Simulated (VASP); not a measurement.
# EuO: magnetic orders, part 2 of 3

Is EuO a ferromagnet or an antiferromagnet at this level? The start is a cell from a database of measured crystal structures.

VASP 6.6.1, plane waves and PAW; the level of theory is named at each step.

So far, largest spin moment in the PAW sphere (μB): step 2 (magnetic order, 2 atoms, start order ferro) 6.72.

## 3. Magnetic order, 4 atoms, start order antiferro q=(0,1/2,1/2)

This step: PBE, DFT+U (Eu f 6 eV), spin-polarised, from moments of both signs; plane waves and PAW (Eu, O) (VASP 6.6.1).

System of this step: EuO. The structure is cubic, space group Fm-3m (No. 225). The conventional cell has a = 5.144 Å, b = 5.144 Å, c = 5.144 Å, α = 90.00°, β = 90.00°, γ = 90.00°. Eu has 6 O at 2.57 Å nearest. Nearest to O lie 6 Eu at 2.57 Å. Farther neighbours and most contacts between anions are not listed.

INCAR

```
SYSTEM = EuO
PREC = Accurate
ENCUT = 480
EDIFF = 1E-06
NELM = 150
ISMEAR = -1
SIGMA = 0.1
LREAL = .FALSE.
ALGO = Normal
GGA = PE
NBANDS = 31
ISPIN = 2
MAGMOM = 7 -7 0 0
LDAU = .TRUE.
LDAUTYPE = 2
LDAUL = 3 -1
LDAUU = 6 0
LDAUJ = 0 0
LDAUPRINT = 1
LASPH = .TRUE.
LMAXMIX = 6
AMIX = 0.2
BMIX = 1E-04
AMIX_MAG = 0.8
BMIX_MAG = 1E-04
LORBIT = 11
LWAVE = .FALSE.
LCHARG = .TRUE.
KPAR = 4
```

POSCAR

```
EuO
1.0
    0.0000000000      2.5719500000      2.5719500000
    5.1439000000      0.0000000000      5.1439000000
    5.1439000000      2.5719500000      2.5719500000
Eu O
2 2
Direct
    0.0000000000      0.0000000000      0.0000000000
    0.0000000000      0.5000000000      0.0000000000
    0.5000000000      0.0000000000      0.5000000000
    0.5000000000      0.5000000000      0.5000000000
```

KPOINTS

```
Automatic mesh
0
Gamma
10 5 10
0 0 0
```

Potentials, in the order of the species: Eu and O (PBE family, release 64).

Command:

```bash
> mpirun -np 4 vasp_std
```

The log of the run:

```text
[banner, memory and clock lines left out]
running    4 mpi-ranks, on    1 nodes
 distrk:  each k-point on    1 cores,    4 groups
 distr:  one band on    1 cores,    1 groups

 POSCAR found type information on POSCAR EuO
 POSCAR found :  2 types and       4 ions
 LDA part: xc-table for (Slater+PW92), standard interpolation
 POSCAR, INCAR and KPOINTS ok, starting setup
 FFT: planning ... GRIDC
 FFT: planning ... GRID_SOFT
 FFT: planning ... GRID
 WAVECAR not read
 entering main loop
       N       E                     dE             d eps       ncg     rms          rms(c)
DAV:   1     0.405342548454E+03    0.40534E+03   -0.16107E+04 10755   0.628E+03
DAV:   2     0.667389162403E+02   -0.33860E+03   -0.30024E+03 11541   0.546E+02
DAV:   3    -0.212775025528E+02   -0.88016E+02   -0.85659E+02 13694   0.330E+02
DAV:   4    -0.310560364013E+02   -0.97785E+01   -0.97050E+01 14987   0.986E+01
DAV:   5    -0.326731561608E+02   -0.16171E+01   -0.16129E+01 15416   0.343E+01    0.458E+01
DAV:   6    -0.422929752846E+02   -0.96198E+01   -0.10241E+01 14902   0.431E+01    0.339E+01
DAV:   7    -0.423484703916E+02   -0.55495E-01   -0.38289E+00 15120   0.259E+01    0.243E+01
DAV:   8    -0.422228248377E+02    0.12565E+00   -0.82864E-01 15232   0.201E+01    0.196E+01
DAV:   9    -0.421966685765E+02    0.26156E-01   -0.22045E-01 14049   0.981E+00    0.143E+01
DAV:  10    -0.422061908525E+02   -0.95223E-02   -0.19172E-01 13749   0.100E+01    0.924E+00
DAV:  11    -0.422121383882E+02   -0.59475E-02   -0.63105E-02 13102   0.478E+00    0.369E+00
DAV:  12    -0.422103337769E+02    0.18046E-02   -0.34318E-02 14006   0.427E+00    0.131E+00
DAV:  13    -0.422112413220E+02   -0.90755E-03   -0.11476E-02 11777   0.828E-01    0.511E-01
DAV:  14    -0.422115839561E+02   -0.34263E-03   -0.45436E-03 14578   0.700E-01    0.487E-01
DAV:  15    -0.422116742559E+02   -0.90300E-04   -0.93538E-04 12281   0.226E-01    0.460E-01
DAV:  16    -0.422117237828E+02   -0.49527E-04   -0.38226E-04 14654   0.185E-01    0.271E-01
DAV:  17    -0.422117313783E+02   -0.75955E-05   -0.81636E-05 13166   0.128E-01    0.868E-02
DAV:  18    -0.422117384570E+02   -0.70788E-05   -0.53280E-05 14891   0.111E-01    0.846E-02
DAV:  19    -0.422117407729E+02   -0.23159E-05   -0.24471E-05 10640   0.302E-02    0.733E-02
DAV:  20    -0.422117418022E+02   -0.10293E-05   -0.93895E-06  9918   0.336E-02    0.107E-01
DAV:  21    -0.422117415284E+02    0.27388E-06   -0.11003E-06  6251   0.250E-02
   1 F= -.42211742E+02 E0= -.42207804E+02  d E =-.787581E-02  mag=     0.0000
```

It took 1.9 min on 4 MPI ranks of Intel Xeon 6975P-C (Granite Rapids), shared host; peak memory 1.6 GiB.

OUTCAR, selected parts (step 3):

```text
  LATTYP: Found a simple tetragonal cell.
 ALAT       =     3.6372865717
 C/A-ratio  =     1.4142135624

 Subroutine GETGRP returns: Found 16 space group operations
 (whereof 16 operations were pure point group operations)

The static configuration has the point symmetry D_4h.

 Found     63 irreducible k-points:

   k-points           NKPTS =     63   k-points in BZ     NKDIM =     63   number of bands    NBANDS=     31

   dimension x,y,z NGX =    28 NGY =   54 NGZ =   48
   dimension x,y,z NGXF=    56 NGYF=  108 NGZF=   96

   ENCUT  =  480.0 eV  35.28 Ry    5.94 a.u.   6.50 13.00 11.25*2*pi/ulx,y,z

   NELECT =      46.0000    total number of electrons

atom =   1  type =  1  l = 3

 onsite density matrix

spin component  1

  0.9761 -0.0000 -0.0013 -0.0000  0.0000  0.0000 -0.0000
 -0.0000  0.9646 -0.0000  0.0000  0.0000  0.0000  0.0000
 -0.0013 -0.0000  0.9737  0.0000  0.0000  0.0000 -0.0000
 -0.0000  0.0000  0.0000  0.9739  0.0000 -0.0015  0.0000
  0.0000  0.0000  0.0000  0.0000  0.9764 -0.0000  0.0001
  0.0000  0.0000  0.0000 -0.0015 -0.0000  0.9759  0.0000
 -0.0000  0.0000 -0.0000  0.0000  0.0001  0.0000  0.9764

spin component  2

  0.0034 -0.0000  0.0016 -0.0000  0.0000 -0.0000 -0.0000
 -0.0000  0.0003  0.0000 -0.0000 -0.0000 -0.0000 -0.0000
  0.0016  0.0000  0.0026 -0.0000  0.0000 -0.0000 -0.0000
 -0.0000 -0.0000 -0.0000  0.0046 -0.0000 -0.0000 -0.0000
  0.0000 -0.0000  0.0000 -0.0000  0.0026  0.0000 -0.0015
 -0.0000 -0.0000 -0.0000 -0.0000  0.0000  0.0014 -0.0000
 -0.0000 -0.0000 -0.0000 -0.0000 -0.0015 -0.0000  0.0034

 occupancies and eigenvectors

  o =  0.0003  v =  0.0000  0.0000  0.0000  0.0000  0.0000  0.0000  0.0000 -0.0000 -1.0000  0.0000 -0.0000 -0.0000 -0.0000 -0.0000      0.0000  0.0000  0.0000  0.0000  0.0000  0.0000  0.0000  0.0000  0.0000  0.0000  0.0000  0.0000  0.0000  0.0000
  o =  0.0014  v =  0.0000  0.0000  0.0000  0.0000  0.0000  0.0000  0.0000 -0.6047  0.0000  0.7964  0.0000  0.0000  0.0000  0.0000      0.0000  0.0000  0.0000  0.0000  0.0000  0.0000  0.0000  0.0000  0.0000  0.0000  0.0000  0.0000  0.0000  0.0000
  o =  0.0014  v =  0.0000  0.0000  0.0000  0.0000  0.0000  0.0000  0.0000 -0.0000  0.0000  0.0000 -0.0096  0.0000 -1.0000  0.0000      0.0000  0.0000  0.0000  0.0000  0.0000  0.0000  0.0000  0.0000  0.0000  0.0000  0.0000  0.0000  0.0000  0.0000
  o =  0.0015  v =  0.0000  0.0000  0.0000  0.0000  0.0000  0.0000  0.0000 -0.0000  0.0000  0.0000 -0.0000 -0.7906 -0.0000 -0.6124      0.0000  0.0000  0.0000  0.0000  0.0000  0.0000  0.0000  0.0000  0.0000  0.0000  0.0000  0.0000  0.0000  0.0000
  o =  0.0046  v =  0.0000  0.0000  0.0000  0.0000  0.0000  0.0000  0.0000 -0.0000 -0.0000 -0.0000  0.0000  0.6124 -0.0000 -0.7906      0.0000  0.0000  0.0000  0.0000  0.0000  0.0000  0.0000  0.0000  0.0000  0.0000  0.0000  0.0000  0.0000  0.0000
  o =  0.0046  v =  0.0000  0.0000  0.0000  0.0000  0.0000  0.0000  0.0000  0.7964  0.0000  0.6047 -0.0000  0.0000 -0.0000 -0.0000      0.0000  0.0000  0.0000  0.0000  0.0000  0.0000  0.0000  0.0000  0.0000  0.0000  0.0000  0.0000  0.0000  0.0000
  o =  0.0046  v =  0.0000  0.0000  0.0000  0.0000  0.0000  0.0000  0.0000 -0.0000  0.0000 -0.0000 -1.0000  0.0000  0.0096 -0.0000      0.0000  0.0000  0.0000  0.0000  0.0000  0.0000  0.0000  0.0000  0.0000  0.0000  0.0000  0.0000  0.0000  0.0000
  o =  0.9646  v =  0.0000  1.0000  0.0000 -0.0000  0.0000 -0.0000 -0.0000  0.0000  0.0000  0.0000  0.0000  0.0000  0.0000  0.0000      0.0000  0.0000  0.0000  0.0000  0.0000  0.0000  0.0000  0.0000  0.0000  0.0000  0.0000  0.0000  0.0000  0.0000
  o =  0.9731  v =  0.4043  0.0000  0.9146  0.0000 -0.0000 -0.0000  0.0000  0.0000  0.0000  0.0000  0.0000  0.0000  0.0000  0.0000      0.0000  0.0000  0.0000  0.0000  0.0000  0.0000  0.0000  0.0000  0.0000  0.0000  0.0000  0.0000  0.0000  0.0000
  o =  0.9731  v =  0.0000 -0.0000  0.0000 -0.8797  0.0000 -0.4755  0.0000  0.0000  0.0000  0.0000  0.0000  0.0000  0.0000  0.0000      0.0000  0.0000  0.0000  0.0000  0.0000  0.0000  0.0000  0.0000  0.0000  0.0000  0.0000  0.0000  0.0000  0.0000
  o =  0.9763  v =  0.0000 -0.0000  0.0000  0.0000  0.6124 -0.0000 -0.7906  0.0000  0.0000  0.0000  0.0000  0.0000  0.0000  0.0000      0.0000  0.0000  0.0000  0.0000  0.0000  0.0000  0.0000  0.0000  0.0000  0.0000  0.0000  0.0000  0.0000  0.0000
  o =  0.9765  v =  0.0000 -0.0000  0.0000 -0.0000 -0.7906 -0.0000 -0.6124  0.0000  0.0000  0.0000  0.0000  0.0000  0.0000  0.0000      0.0000  0.0000  0.0000  0.0000  0.0000  0.0000  0.0000  0.0000  0.0000  0.0000  0.0000  0.0000  0.0000  0.0000
  o =  0.9767  v =  0.0000  0.0000 -0.0000  0.4755 -0.0000 -0.8797  0.0000  0.0000  0.0000  0.0000  0.0000  0.0000  0.0000  0.0000      0.0000  0.0000  0.0000  0.0000  0.0000  0.0000  0.0000  0.0000  0.0000  0.0000  0.0000  0.0000  0.0000  0.0000
  o =  0.9767  v = -0.9146  0.0000  0.4043  0.0000 -0.0000 -0.0000  0.0000  0.0000  0.0000  0.0000  0.0000  0.0000  0.0000  0.0000      0.0000  0.0000  0.0000  0.0000  0.0000  0.0000  0.0000  0.0000  0.0000  0.0000  0.0000  0.0000  0.0000  0.0000

atom =   2  type =  1  l = 3

 onsite density matrix

spin component  1

  0.0034 -0.0000  0.0016  0.0000 -0.0000 -0.0000 -0.0000
 -0.0000  0.0003  0.0000 -0.0000 -0.0000  0.0000  0.0000
  0.0016  0.0000  0.0026 -0.0000  0.0000  0.0000 -0.0000
  0.0000 -0.0000 -0.0000  0.0046 -0.0000 -0.0000 -0.0000
[...]
o =  0.0046  v =  0.7964 -0.0000  0.6047 -0.0001  0.0000  0.0000 -0.0000  0.0000  0.0000  0.0000  0.0000  0.0000  0.0000  0.0000      0.0000  0.0000  0.0000  0.0000  0.0000  0.0000  0.0000  0.0000  0.0000  0.0000  0.0000  0.0000  0.0000  0.0000
  o =  0.0046  v =  0.0000 -0.0000  0.0000  1.0000 -0.0000 -0.0096  0.0000  0.0000  0.0000  0.0000  0.0000  0.0000  0.0000  0.0000      0.0000  0.0000  0.0000  0.0000  0.0000  0.0000  0.0000  0.0000  0.0000  0.0000  0.0000  0.0000  0.0000  0.0000
  o =  0.9646  v =  0.0000  0.0000  0.0000  0.0000  0.0000  0.0000  0.0000  0.0000 -1.0000 -0.0000  0.0000  0.0000  0.0000 -0.0000      0.0000  0.0000  0.0000  0.0000  0.0000  0.0000  0.0000  0.0000  0.0000  0.0000  0.0000  0.0000  0.0000  0.0000
  o =  0.9731  v =  0.0000  0.0000  0.0000  0.0000  0.0000  0.0000  0.0000 -0.4043  0.0000 -0.9146  0.0000  0.0000 -0.0000 -0.0000      0.0000  0.0000  0.0000  0.0000  0.0000  0.0000  0.0000  0.0000  0.0000  0.0000  0.0000  0.0000  0.0000  0.0000
  o =  0.9731  v =  0.0000  0.0000  0.0000  0.0000  0.0000  0.0000  0.0000  0.0000 -0.0000 -0.0000 -0.8797  0.0000 -0.4755  0.0000      0.0000  0.0000  0.0000  0.0000  0.0000  0.0000  0.0000  0.0000  0.0000  0.0000  0.0000  0.0000  0.0000  0.0000
  o =  0.9763  v =  0.0000  0.0000  0.0000  0.0000  0.0000  0.0000  0.0000  0.0000  0.0000  0.0000 -0.0000  0.6124  0.0000 -0.7906      0.0000  0.0000  0.0000  0.0000  0.0000  0.0000  0.0000  0.0000  0.0000  0.0000  0.0000  0.0000  0.0000  0.0000
  o =  0.9765  v =  0.0000  0.0000  0.0000  0.0000  0.0000  0.0000  0.0000  0.0000  0.0000  0.0000  0.0000 -0.7906 -0.0000 -0.6124      0.0000  0.0000  0.0000  0.0000  0.0000  0.0000  0.0000  0.0000  0.0000  0.0000  0.0000  0.0000  0.0000  0.0000
  o =  0.9767  v =  0.0000  0.0000  0.0000  0.0000  0.0000  0.0000  0.0000  0.0000  0.0000  0.0000  0.4755  0.0000 -0.8797  0.0000      0.0000  0.0000  0.0000  0.0000  0.0000  0.0000  0.0000  0.0000  0.0000  0.0000  0.0000  0.0000  0.0000  0.0000
  o =  0.9767  v =  0.0000  0.0000  0.0000  0.0000  0.0000  0.0000  0.0000 -0.9146 -0.0000  0.4043 -0.0000 -0.0000  0.0000  0.0000      0.0000  0.0000  0.0000  0.0000  0.0000  0.0000  0.0000  0.0000  0.0000  0.0000  0.0000  0.0000  0.0000  0.0000

 E-fermi :   3.9857

 spin component 1
 k-point     1 :       0.0000    0.0000    0.0000
  band No.  band energies     occupation
    ...
     19       3.2167      0.99954
     20       3.2167      0.99954
     21       3.4180      0.99659
     22       3.5935      0.98057
     23       3.5935      0.98057
     24       4.0117      0.43530
     25       4.9378      0.00007
     26       7.0325      0.00000
     27       7.0325      0.00000
     28       7.1346      0.00000
    ...

 k-point     2 :       0.1000    0.0000    0.0000
  band No.  band energies     occupation
    ...
     19       3.1808      0.99968
     20       3.2061      0.99959
     21       3.3617      0.99805
     22       3.4447      0.99555
     23       3.5314      0.98946
     24       4.4251      0.01220
     25       5.4474      0.00000
     26       6.9775      0.00000
     27       7.2382      0.00000
     28       7.3175      0.00000
    ...

 k-point     3 :       0.2000    0.0000    0.0000
  band No.  band energies     occupation
    ...
     19       3.1203      0.99983
     20       3.1822      0.99968
     21       3.2609      0.99929
     22       3.2945      0.99901
     23       3.4022      0.99708
     24       5.3378      0.00000
     25       6.6023      0.00000
     26       6.9472      0.00000
     27       7.8069      0.00000
     28       7.8931      0.00000
    ...

 k-point     4 :       0.3000    0.0000    0.0000
  band No.  band energies     occupation
    ...
     19       3.0904      0.99987
     20       3.1573      0.99975
     21       3.1841      0.99967
     22       3.2177      0.99954
     23       3.2892      0.99906
     24       6.5028      0.00000
     25       7.0333      0.00000
     26       8.0523      0.00000
     27       8.5537      0.00000
     28       8.5838      0.00000
    ...

  Total        0.6529512      0.5348051      0.5348051      0.0000000      0.0000000     -0.0000000
  in kB       15.3724734     12.5909513     12.5909513      0.0000000      0.0000000     -0.0000000
  external PRESSURE =      13.5181253 kB  Pullay stress =       0.0000000 kB

  energy-cutoff  :      480.00
  volume of cell :       68.05
      direct lattice vectors                 reciprocal lattice vectors
     0.000000000  2.571950000  2.571950000    -0.194405023  0.194405023  0.194405023
     5.143900000  0.000000000  5.143900000     0.000000000 -0.194405023  0.194405023
     5.143900000  2.571950000  2.571950000     0.194405023  0.194405023 -0.194405023

 POSITION                                       TOTAL-FORCE (eV/Angst)
 -----------------------------------------------------------------------------------
      0.00000      0.00000      0.00000        -0.000000     -0.000000      0.000000
      2.57195      0.00000      2.57195         0.000000     -0.000000     -0.000000
      2.57195      2.57195      2.57195        -0.000000     -0.000000      0.000000
      5.14390      2.57195      5.14390         0.000000      0.000000     -0.000000
 -----------------------------------------------------------------------------------
    total drift:                                0.000000      0.000000      0.000000

  FREE ENERGIE OF THE ION-ELECTRON SYSTEM (eV)
  ---------------------------------------------------
  free  energy   TOTEN  =       -42.2117415284 eV

  energy  without entropy=      -42.2038657221  energy(sigma->0) =      -42.20780363

 total charge
# of ion       s       p       d       f       tot
--------------------------------------------------
    1        2.033   5.804   0.296   6.826  14.960
    2        2.033   5.804   0.296   6.826  14.960
    3        1.559   3.408   0.000   0.000   4.968
    4        1.559   3.408   0.000   0.000   4.968
--------------------------------------------------
tot          7.184  18.426   0.593  13.653  39.855

 magnetization (x)
# of ion       s       p       d       f       tot
--------------------------------------------------
    1       -0.015  -0.117   0.040   6.792   6.699
    2        0.015   0.117  -0.040  -6.792  -6.699
    3        0.002   0.030   0.000   0.000   0.032
    4       -0.002  -0.030   0.000   0.000  -0.032
--------------------------------------------------
tot          0.000   0.000   0.000   0.000   0.000

[... 6 further parts left out ...]
```

The magnetic state follows from one typed start and may not be the lowest. The gap is read on the k-mesh alone, so it is an upper bound where the band edges lie off the mesh.

This step gave:

| Quantity | Value |
| --- | --- |
| electronic cycles | 21 |
| electrons | 46 |
| free energy (TOTEN) | -42.21 eV |
| energy at zero smearing | -42.21 eV |
| Fermi energy | 3.986 eV |
| metallic | no |
| gap on the k-mesh | 0.4182 eV |
| least direct gap on the k-mesh | 0.4182 eV |

Spin moment in the PAW sphere by atom:

```tsv
atom	spin moment in the PAW sphere (μB)
Eu1	6.70
Eu2	-6.70
O3	0.03
O4	-0.03
```

Spin density in the ac plane of the conventional cell at fractional y = 0.000, with atoms of Eu and O within 0.2 Å of it.

Ten even steps from '_' (-9.40 × 1e0 e/Å³) to '@' (9.40 × 1e0 e/Å³), each cell a mean:
```
@@**++++++==++++====++++++%%
**++++++++==++++++==++++++++
++++++++============++++++++
++++++================++++++
============================
============--::============
==++======--____::======++==
============..__--======++==
==============--============
++++====================++++
++++++++==============++++++
++++++++======++====++++++++
##++++++++==++++++==++++++**
@@##++++++==++++====++++**@@
```
Columns run along a (5.1 Å), rows up along c (5.1 Å), edges of the conventional cell, whose origin can differ from the input's. Atoms in or near the plane, at fractional coordinates: Eu at (0.00, 0.00), Eu at (0.50, 0.50), O at (0.50, 0.00), O at (0.00, 0.50).

[end of part 2 of 3]

[Lines on the potential files, build, host, timing and source positions are cut from VASP's logs without a mark.]

[Logs are printed without paths, hosts, clocks, repeated set-up lines and the standing remarks that a program may print on its own settings, such as how far it seeks lower states.]

[Hosts, paths, dates, database ids (printed as entryN), source tags and the programs' standing remarks are cut or masked in the printed files.]

[Runs that stopped without an error message from VASP are left out.]

[In band tables of VASP the shares of atoms and orbitals are scaled to a sum of 1 inside the atoms' spheres.]
